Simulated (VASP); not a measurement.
# In16B (a cell with a defect) in VASP: a series of runs

The runs below take In16B (a cell with a defect) through single point, with PBEsol.

All numbers are computed with VASP 6.6.1; they aren't measurements. Logs are shortened: lines on timing, memory, paths and dates and some standing lists are left out, and cuts for length are marked.

## (1) The cell of the first run

The cell holds a defect, 17 atoms: a = 6.430 Å, b = 6.430 Å, c = 9.864 Å, α = 90.00°, β = 90.00°, γ = 90.00°.

## (2) Single point, PBEsol

Input file INCAR:

```
PREC     = Accurate       # precision mode
ENCUT    = 520            # plane-wave cutoff, eV
EDIFF    = 1E-6           # SCF threshold, eV
ISMEAR   = -1             # smearing method
SIGMA    = 0.15           # smearing width, eV
LREAL    = Auto         
LASPH    = True           # aspherical terms in the spheres
NELM     = 80             # most SCF steps
ALGO     = Normal         # electronic algorithm
ISIF     = 2              # what is computed and relaxed
LWAVE    = False          # write WAVECAR
LCHARG   = False          # write CHGCAR
GGA      = PS             # functional
NBANDS   = 120            # bands
```

Input file KPOINTS:

```
Automatic mesh
0
Gamma
  2 2 1
```

Input file POSCAR:

```
In16B
1.0
    6.4300000000      0.0000000000      0.0000000000
    0.0000000000      6.4300000000      0.0000000000
    0.0000000000      0.0000000000      9.8640000000
In B
16 1
Direct
    0.0157698289      0.0662674961      0.0224148418
    0.5072628305      0.0400000000     -0.0332218167
   -0.0116018663      0.5064074650      0.0745235199
    0.0215396579      0.0749144635      0.4656832928
    0.3759875583      0.2847900467      0.2309205191
    0.4804665630      0.5632659409     -0.0084448500
    0.4436080871      0.0622239502      0.4876926196
    0.7465318818      0.1075116641      0.2602088402
    0.0478538103      0.5142457232      0.5008515815
    0.2644323484      0.7570139969      0.2740977291
    0.2452255054      0.2211975117      0.7447080292
    0.5364541213      0.4781181960      0.5492193836
    0.7004043546      0.5589113530      0.2845194647
    0.7806687403      0.2761430793      0.7683394161
    0.0951321928      0.7325660964      0.7641626115
    0.6232970451      0.7347589425      0.7409468775
    0.1996423017      0.7952566096     -0.0321573398
```

Potentials or basis: VASP PAW PBE potentials, release 64 (In_d, B).

Started as:

```console
> cat potpaw_PBE.64/In_d/POTCAR potpaw_PBE.64/B/POTCAR > POTCAR
> mpirun -np 1 vasp_std > vasp.out
```

OUTCAR:

```text
PREC = Accurate
   ENCUT = 520
   EDIFF = 1E-6
   ISMEAR = -1
   LREAL = Auto
   LASPH = True
   NELM = 80
   ISIF = 2
   GGA = PS

 ion  position               nearest neighbor table
   1  0.016  0.066  0.022-  17 2.17   3 2.88   8 2.93   2 3.21  14 3.22  11 3.27   2 3.32  15 3.37
                             5 3.40  10 3.56   3 3.64
   2  0.507  0.040  0.967-  17 2.53  11 3.00  14 3.04  16 3.06   6 3.08   5 3.16   1 3.21   8 3.31
                             1 3.32   6 3.38  15 3.86  10 3.87
   3  0.988  0.506  0.075-  17 2.53  13 2.80   1 2.88  10 3.10   5 3.26   6 3.29   6 3.39  15 3.46
                             8 3.51  14 3.62   1 3.64
   4  0.022  0.075  0.466-   8 2.70   7 2.72   9 2.85  10 3.19  11 3.24   5 3.52  14 3.60   9 3.63
                            15 3.71   7 3.72
   5  0.376  0.285  0.231-   8 2.66  13 2.78   7 2.94   6 3.04  10 3.15   2 3.16   3 3.26   1 3.40
                            10 3.49   4 3.52  12 3.53   9 3.70
   6  0.480  0.563  0.992-  17 2.35  16 2.86   5 3.04   2 3.08  13 3.22   3 3.29  10 3.35   2 3.38
                             3 3.39  14 3.46  15 3.51  11 3.61
   7  0.444  0.062  0.488-   4 2.72  12 2.81   5 2.94   8 2.99  11 3.02  10 3.10  16 3.47   4 3.72
                            14 3.78  12 3.85   9 3.87
   8  0.747  0.108  0.260-   5 2.66   4 2.70   1 2.93  13 2.93   7 2.99   2 3.31   3 3.51  13 3.55
                            10 3.84  12 3.95  10 4.02
   9  0.048  0.514  0.501-   4 2.85  15 2.97  10 3.06  13 3.10  12 3.19  11 3.31  12 3.33  14 3.50
                             4 3.63   5 3.70   7 3.87  16 3.88
  10  0.264  0.757  0.274-  17 3.06   9 3.06  13 3.08   7 3.10   3 3.10   5 3.15   4 3.19   6 3.35
                             5 3.49   1 3.56  12 3.69   8 3.84  13 3.85   2 3.87   8 4.02
  11  0.245  0.221  0.745-   2 3.00   7 3.02  14 3.02  12 3.16   4 3.24   1 3.27  15 3.29   9 3.31
                            15 3.43  14 3.47   6 3.61  16 3.96
  12  0.536  0.478  0.549-  16 2.57   7 2.81  13 2.86  14 2.97  11 3.16   9 3.19   9 3.33   5 3.53
                            10 3.69   7 3.85  15 3.90   8 3.95
  13  0.700  0.559  0.285-   5 2.78   3 2.80  12 2.86   8 2.93  10 3.08   9 3.10   6 3.22   8 3.55
                            10 3.85
  14  0.781  0.276  0.768-  12 2.97  11 3.02   2 3.04  16 3.13   1 3.22   6 3.46  11 3.47   9 3.50
                            15 3.56   4 3.60   3 3.62  16 3.64   7 3.78
  15  0.095  0.733  0.764-  17 2.16   9 2.97  16 3.04  11 3.29   1 3.37  16 3.40  11 3.43   3 3.46
                             6 3.51  14 3.56   4 3.71   2 3.86  12 3.90
  16  0.623  0.735  0.741-  12 2.57   6 2.86  15 3.04   2 3.06  14 3.13  15 3.40   7 3.47  14 3.64
                             9 3.88  11 3.96
  17  0.200  0.795  0.968-  15 2.16   1 2.17   6 2.35   2 2.53   3 2.53  10 3.06

  LATTYP: Found a simple tetragonal cell.
 ALAT       =     6.4300000000
 C/A-ratio  =     1.5340590980

  Lattice vectors:

 A1 = (   6.4300000000,   0.0000000000,   0.0000000000)
 A2 = (   0.0000000000,   6.4300000000,   0.0000000000)
 A3 = (   0.0000000000,   0.0000000000,   9.8640000000)

Analysis of symmetry for initial positions (statically):
=====================================================================
 Subroutine PRICEL returns:
 Original cell was already a primitive cell.

 Routine SETGRP: Setting up the symmetry group for a
 simple tetragonal supercell.

 Subroutine GETGRP returns: Found  1 space group operations
 (whereof  1 operations were pure point group operations)
 out of a pool of 16 trial point group operations.

The static configuration has the point symmetry C_1 .

Analysis of symmetry for dynamics (positions and initial velocities):
=====================================================================
 Subroutine PRICEL returns:
 Original cell was already a primitive cell.

 Routine SETGRP: Setting up the symmetry group for a
 simple tetragonal supercell.

 Subroutine GETGRP returns: Found  1 space group operations
 (whereof  1 operations were pure point group operations)
 out of a pool of 16 trial point group operations.

The dynamic configuration has the point symmetry C_1 .

 Subroutine INISYM returns: Found  1 space group operations
 (whereof  1 operations are pure point group operations),
 and found     1 'primitive' translations

----------------------------------------------------------------------------------------

                                     Primitive cell

  volume of cell :     407.8261

  direct lattice vectors                    reciprocal lattice vectors
     6.430000000  0.000000000  0.000000000     0.155520995  0.000000000  0.000000000
     0.000000000  6.430000000  0.000000000     0.000000000  0.155520995  0.000000000
[... 47 lines left out ...]

Automatic generation of k-mesh.
 Grid dimensions read from file:
 generate k-points for:    2    2    1

 Generating k-lattice:

  Cartesian coordinates                     Fractional coordinates (reciprocal lattice)
     0.077760498  0.000000000  0.000000000     0.500000000  0.000000000  0.000000000
     0.000000000  0.077760498  0.000000000     0.000000000  0.500000000  0.000000000
     0.000000000  0.000000000  0.101378751     0.000000000  0.000000000  1.000000000

  Length of vectors
     0.077760498  0.077760498  0.101378751

  Shift w.r.t. Gamma in fractional coordinates (k-lattice)
     0.000000000  0.000000000  0.000000000

 Subroutine IBZKPT returns following result:
 ===========================================

 Found      4 irreducible k-points:

 Following reciprocal coordinates:
            Coordinates               Weight
  0.000000  0.000000  0.000000      1.000000
  0.500000  0.000000  0.000000      1.000000
  0.000000  0.500000  0.000000      1.000000
  0.500000  0.500000  0.000000      1.000000
   k-points           NKPTS =      4   k-points in BZ     NKDIM =      4   number of bands    NBANDS=    120
   number of dos      NEDOS =    301   number of ions     NIONS =     17
   total plane-waves  NPLWV = 184320
   dimension x,y,z NGX =    48 NGY =   48 NGZ =   80
   dimension x,y,z NGXF=    96 NGYF=   96 NGZF=  160
   ions per type =              16   1
   NGX,Y,Z   is equivalent  to a cutoff of  12.41, 12.41, 13.48 a.u.
   NGXF,Y,Z  is equivalent  to a cutoff of  24.82, 24.82, 26.97 a.u.
 SYSTEM =  unknown system
   PREC   = accura    normal or accurate (medium, high low for compatibility)
   ISTART =      0    job   : 0-new  1-cont  2-samecut
   ICHARG =      2    charge: 1-file 2-atom 10-const
   ISPIN  =      1    spin polarized calculation?
   LNONCOLLINEAR =      F non collinear calculations
   LSORBIT =      F    spin-orbit coupling
   LASPH  =      T    aspherical Exc in radial PAW
   ENCUT  =  520.0 eV  38.22 Ry    6.18 a.u.  11.96 11.96 18.34*2*pi/ulx,y,z
   NELM   =     80;   NELMIN=  2; NELMDL= -5     # of ELM steps
   EDIFF  = 0.1E-05   stopping-criterion for ELM
   LREAL  =      T    real-space projection
   EDIFFG = 0.1E-04   stopping-criterion for IOM
   NSW    =      0    number of steps for IOM
   IBRION =     -1    ionic relax: 0-MD 1-quasi-New 2-CG
   NFREE  =      0    steps in history (QN), initial steepest desc. (CG)
   ISIF   =      2    stress and relaxation
   ISYM   =      2    0-nonsym 1-usesym 2-fastsym
   POTIM  = 0.5000    time-step for ionic-motion
   TEBEG  =    0.0;   TEEND  =   0.0 temperature during run
   PSTRESS=    0.0 pullay stress
   NELECT =     211.0000    total number of electrons
   NUPDOWN=      -1.0000    fix difference up-down
   EMIN   =  10.00;   EMAX   =-10.00  energy-range for DOS
   EFERMI =   0.00;   METHOD = LEGACY
   ISMEAR =    -1;   SIGMA  =   0.15  broadening in eV -4-tet -1-fermi 0-gaus
   EFERMI_NEDOS =   21; number of points for ismear=-14 and -15
   IALGO  =     38    algorithm
   IMIX   =      4    mixing-type and parameters
     AMIX     =   0.40;   BMIX     =  1.00
     AMIX_MAG =   1.60;   BMIX_MAG =  1.00
  volume/ion in A,a.u.               =      23.99       161.89
  Fermi-wavevector in a.u.,A,eV,Ry     =   1.314248  2.483569 23.500632  1.727248
  Thomas-Fermi vector in A             =   2.444514
   LORBIT       =      0    0 simple, 1 ext, 2 COOP (PROOUT), +10 PAW based schemes
   GGA     = PS    functional components
   LHFCALC =     F    Hartree Fock is set to
   AEXX    =    0.0000 exact exchange contribution
   IVDW    =     0    specifies the selected vdW correction
   LEPSILON=     F    determine dielectric tensor
   LRPA    =     F    only Hartree local field effects (RPA)
 non-spin polarized calculation
  energy-cutoff  :      520.00
  volume of cell :      407.83
 maximum number of plane-waves:     11000
 NGX is ok and might be reduce to    48
   NGX = 23   NGY = 23   NGZ = 37

 number of electron     211.0000006 magnetization

 Free energy of the ion-electron system (eV)
  ---------------------------------------------------
  ext. energy  EPLUGINS =         0.00000000
  ---------------------------------------------------
  free energy    TOTEN  =       -49.28994318 eV

  energy without entropy =      -48.77222439  energy(sigma->0) =      -49.03108379

 E-fermi :   8.0145     XC(G=0): -10.5673

 val. band max:        7.9266817231   @ k =   0.5000   0.5000   0.0000
 cond. band min:       8.0408549530   @ k =   0.0000   0.0000   0.0000
 fundamental gap:      0.1141732299
 Fermi energy:         8.0145240954

 k-point     1 :       0.0000    0.0000    0.0000
  band No.  band energies     occupation
      1      -7.6076      2.00000
      2      -7.4407      2.00000
      3      -7.4345      2.00000
      4      -7.3749      2.00000
      5      -7.3298      2.00000
      6      -7.2917      2.00000
[... 469 lines left out ...]
    116       9.7279      0.00002
    117       9.8243      0.00001
 [bands above 117 left out]

------------------------ aborting loop because EDIFF is reached ----------------------------------------

  FORCE on cell =-STRESS in cart. coord.  units (eV):
  Direction    XX          YY          ZZ          XY          YZ          ZX
  --------------------------------------------------------------------------------------
  -------------------------------------------------------------------------------------
  Total       13.1636871     12.3682838     21.1674376     -1.1829445      2.4055026      0.1671261
  in kB       51.7145945     48.5897890     83.1579666     -4.6472918      9.4502087      0.6565684
  external PRESSURE =      61.1541167 kB  Pullay stress =       0.0000000 kB

 VOLUME and BASIS-vectors are now :
 -----------------------------------------------------------------------------
  energy-cutoff  :      520.00
  volume of cell :      407.83
      direct lattice vectors                 reciprocal lattice vectors
     6.430000000  0.000000000  0.000000000     0.155520995  0.000000000  0.000000000
     0.000000000  6.430000000  0.000000000     0.000000000  0.155520995  0.000000000
     0.000000000  0.000000000  9.864000000     0.000000000  0.000000000  0.101378751

 POSITION                                       TOTAL-FORCE (eV/Angst)
 -----------------------------------------------------------------------------------
      0.10140      0.42610      0.22110        -0.500328      0.630437      0.509561
      3.26170      0.25720      9.53630         0.171306     -0.026476      0.551880
      6.35540      3.25620      0.73510         0.186825      0.391346     -0.895909
      0.13850      0.48170      4.59350        -0.733182     -0.660861      0.604679
      2.41760      1.83120      2.27780        -2.174389     -0.032606     -0.741083
      3.08940      3.62180      9.78070         0.193767     -0.397730      0.127529
[... 9 lines left out ...]
      4.00780      4.72450      7.30870         0.537986      1.782949      0.644171
      1.28370      5.11350      9.54680         0.582004     -0.741503      1.249082
 -----------------------------------------------------------------------------------
    total drift:                               -0.018217     -0.034883     -0.032450

  FREE ENERGIE OF THE ION-ELECTRON SYSTEM (eV)
  ---------------------------------------------------
  free  energy   TOTEN  =       -49.2899431847 eV

  energy  without entropy=      -48.7722243866  energy(sigma->0) =      -49.03108379
```

It took 3.3 min on 1 thread of Intel Xeon Platinum 8488C (Sapphire Rapids), shared host; peak memory 0.48 GiB.

What came out:

| Property | Result |
| --- | --- |
| Free energy | -49.2899 eV |
| Pressure | 6.1 GPa |
| Largest force | 2.297 eV/Å |
| Band gap on the k mesh | zero (an odd number of electrons rules out a gap without spin polarisation) |

Forces in eV/Å, atoms in the order of the input:
```
In  -0.500  0.630  0.510
In   0.171 -0.026  0.552
In   0.187  0.391 -0.896
In  -0.733 -0.661  0.605
In  -2.174 -0.033 -0.741
In   0.194 -0.398  0.128
In   1.232 -1.090  0.632
In   0.638 -1.339 -0.691
In  -0.216  0.674 -0.273
In   0.014  0.268 -0.230
In  -0.180  0.110  0.358
In  -0.340 -0.442 -1.412
In   0.784  1.394  0.376
In   0.127 -0.367  0.417
In  -0.322 -0.154 -1.226
In   0.538  1.783  0.644
B    0.582 -0.742  1.249
```

Stress tensor (GPa, compression positive):
```
 5.17 -0.46  0.07
-0.46  4.86  0.95
 0.07  0.95  8.32
```

Caveat: the k points lie up to 0.64 Å⁻¹ apart, too coarse for converged energies and pressures of a metal; the atoms stand as in a frame of molecular dynamics; the PAW data sets were made with another functional, which shifts forces and pressure a little; spin-orbit coupling is left out, which moves the levels of the heavy elements.

## (3) Single point, PBEsol

Edit INCAR of step 2 so:

```diff
@@ -7,3 +7,3 @@
 LASPH    = True           # aspherical terms in the spheres
-NELM     = 80             # most SCF steps
+NELM     = 60             # most SCF steps
 ALGO     = Normal         # electronic algorithm
```

Input file KPOINTS:

```
regular mesh
0
Gamma
  2 2 1
```

Input file POSCAR:

```
In16B
1.0
    6.4300000000      0.0000000000      0.0000000000
    0.0000000000      6.4300000000      0.0000000000
    0.0000000000      0.0000000000      9.8640000000
In B
16 1
Direct
    0.0567807154      0.0818973561      0.0286293593
    0.5452566096      0.1338258165     -0.0216646391
    0.0954587869      0.5516174184      0.0682988646
    0.0031570762      0.0423017107      0.5007400649
    0.2436391913      0.2683048212      0.2875405515
    0.5938569207      0.5389735614     -0.0165145985
    0.5625972006     -0.0198289269      0.5329886456
    0.7380715397      0.0015241058      0.2060827251
    0.0348833593      0.6076360809      0.4905920519
    0.2995645412      0.7673872473      0.2917680454
    0.2267029549      0.2189891135      0.7387672344
    0.5485225505      0.4503888025      0.4841038118
    0.7869828927      0.6118662519      0.2916768045
    0.7748367030      0.2769984448      0.7081711273
    0.0482115086      0.7559875583      0.7728913220
    0.5202332815      0.7466718507      0.7727088402
    0.3394712286      0.8592068429     -0.0047242498
```

Potentials or basis: VASP PAW PBE potentials, release 64 (In_d, B).

Started as:

```console
> cat potpaw_PBE.64/In_d/POTCAR potpaw_PBE.64/B/POTCAR > POTCAR
> mpirun -np 1 vasp_std > vasp.out
```

Wall time 3.6 min (1 thread of Intel Xeon Platinum 8488C (Sapphire Rapids), shared host); peak memory 0.48 GiB.

The run converged. Its results:

```yaml
Free_energy: -48.0538 eV
Pressure: 7.0 GPa
Largest_force: 3.032 eV/Å
Band_gap_on_the_k_mesh: zero (an odd number of electrons rules out a gap without spin polarisation)
```

Forces on the atoms (eV/Å):
```
In   0.202  0.105 -0.819
In   0.023 -0.001 -0.873
In   0.017  0.143 -0.948
In   0.234  0.421 -0.897
In   0.153 -0.415  0.187
In   0.675  0.205  2.515
In  -0.605 -0.308 -0.692
In  -0.377  0.950  1.144
In   1.158 -1.185  2.539
In   0.902  0.901 -0.700
In   0.405  0.575  0.395
In  -0.875 -0.358  0.748
In  -0.932 -0.876 -2.613
In   0.059  0.501  1.086
In  -0.226 -0.127  0.459
In  -0.204  1.099 -1.812
B   -0.608 -1.632  0.281
```

Stress tensor (GPa, compression positive):
```
 4.70  0.43  1.24
 0.43  6.10 -1.55
 1.24 -1.55 10.17
```

Levels at points of the mesh, in eV from the Fermi level:
| k point | band 103 | band 104 | band 105 | band 106 | band 107 | band 108 |
| --- | --- | --- | --- | --- | --- | --- |
| (0.00, 0.00, 0.00) | -1.43 | -1.24 | -0.91 | -0.50 | -0.14 | 0.13 |
| (0.50, 0.00, 0.00) | -1.14 | -0.94 | 0.04 | 0.27 | 0.31 | 0.53 |
| (0.00, 0.50, 0.00) | -1.22 | -1.00 | -0.13 | 0.20 | 0.28 | 0.63 |
| (0.50, 0.50, 0.00) | -0.49 | -0.29 | -0.02 | 0.09 | 0.33 | 0.53 |

Caveat: the k points lie up to 0.64 Å⁻¹ apart, too coarse for converged energies and pressures of a metal; the atoms stand as in a frame of molecular dynamics; the PAW data sets were made with another functional, which shifts forces and pressure a little; spin-orbit coupling is left out, which moves the levels of the heavy elements.

[end of part 1 of 2]
